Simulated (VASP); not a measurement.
Input of a VASP 6.6.1 run:

INCAR

```
SYSTEM = LaSi3Rh
PREC = Accurate
ENCUT = 520
EDIFF = 1E-7
ISMEAR = 0
SIGMA = 0.05
LREAL = .False.
LASPH = .True.
NELM = 100
ALGO = Normal
ISIF = 2
LWAVE = .False.
LCHARG = .False.
GGA = PS
NBANDS = 27
```

Contents of KPOINTS:

```
regular mesh
0
Gamma
  10 10 10
  0 0 0
```

Contents of POSCAR:

```
LaSi3Rh
1.0
   -2.1198281421      2.1198281421      4.8945995253
    2.1198281421     -2.1198281421      4.8945995253
    2.1198281421      2.1198281421     -4.8945995253
La Rh Si
1 1 3
Direct
    0.0017605870      0.0017605870      0.0000000000
    0.6554587538      0.6554587538      0.0000000000
    0.4132822263      0.4132822263      0.0000000000
    0.2637497165      0.7637497165      0.5000000000
    0.7637497165      0.2637497165      0.5000000000
```

Potentials or basis: VASP PAW PBE potentials, release 64 (La, Rh_pv, Si).

The run is started by

```bash
$ cat potpaw_PBE.64/La/POTCAR potpaw_PBE.64/Rh_pv/POTCAR potpaw_PBE.64/Si/POTCAR > POTCAR
$ mpirun -np 1 vasp_std > vasp.out
```

(1) Estimate the band gap on the k mesh.

(2) Estimate the pressure.

(3) Predict the largest force.

Answers

(1) zero (bands 19 and 20 overlap by 1.72 eV).

(2) 0.0 GPa.

(3) 0.012 eV/Å.

Caveat: the PAW data sets were made with another functional, which shifts forces and pressure a little; spin-orbit coupling is left out, which moves the levels of the heavy elements.

Timing: the PBEsol single point behind this (5 atoms in its input) took 5 min (wall time) on one MPI rank of Intel Xeon 6975P-C (Granite Rapids). The host was shared, so the time is rough.
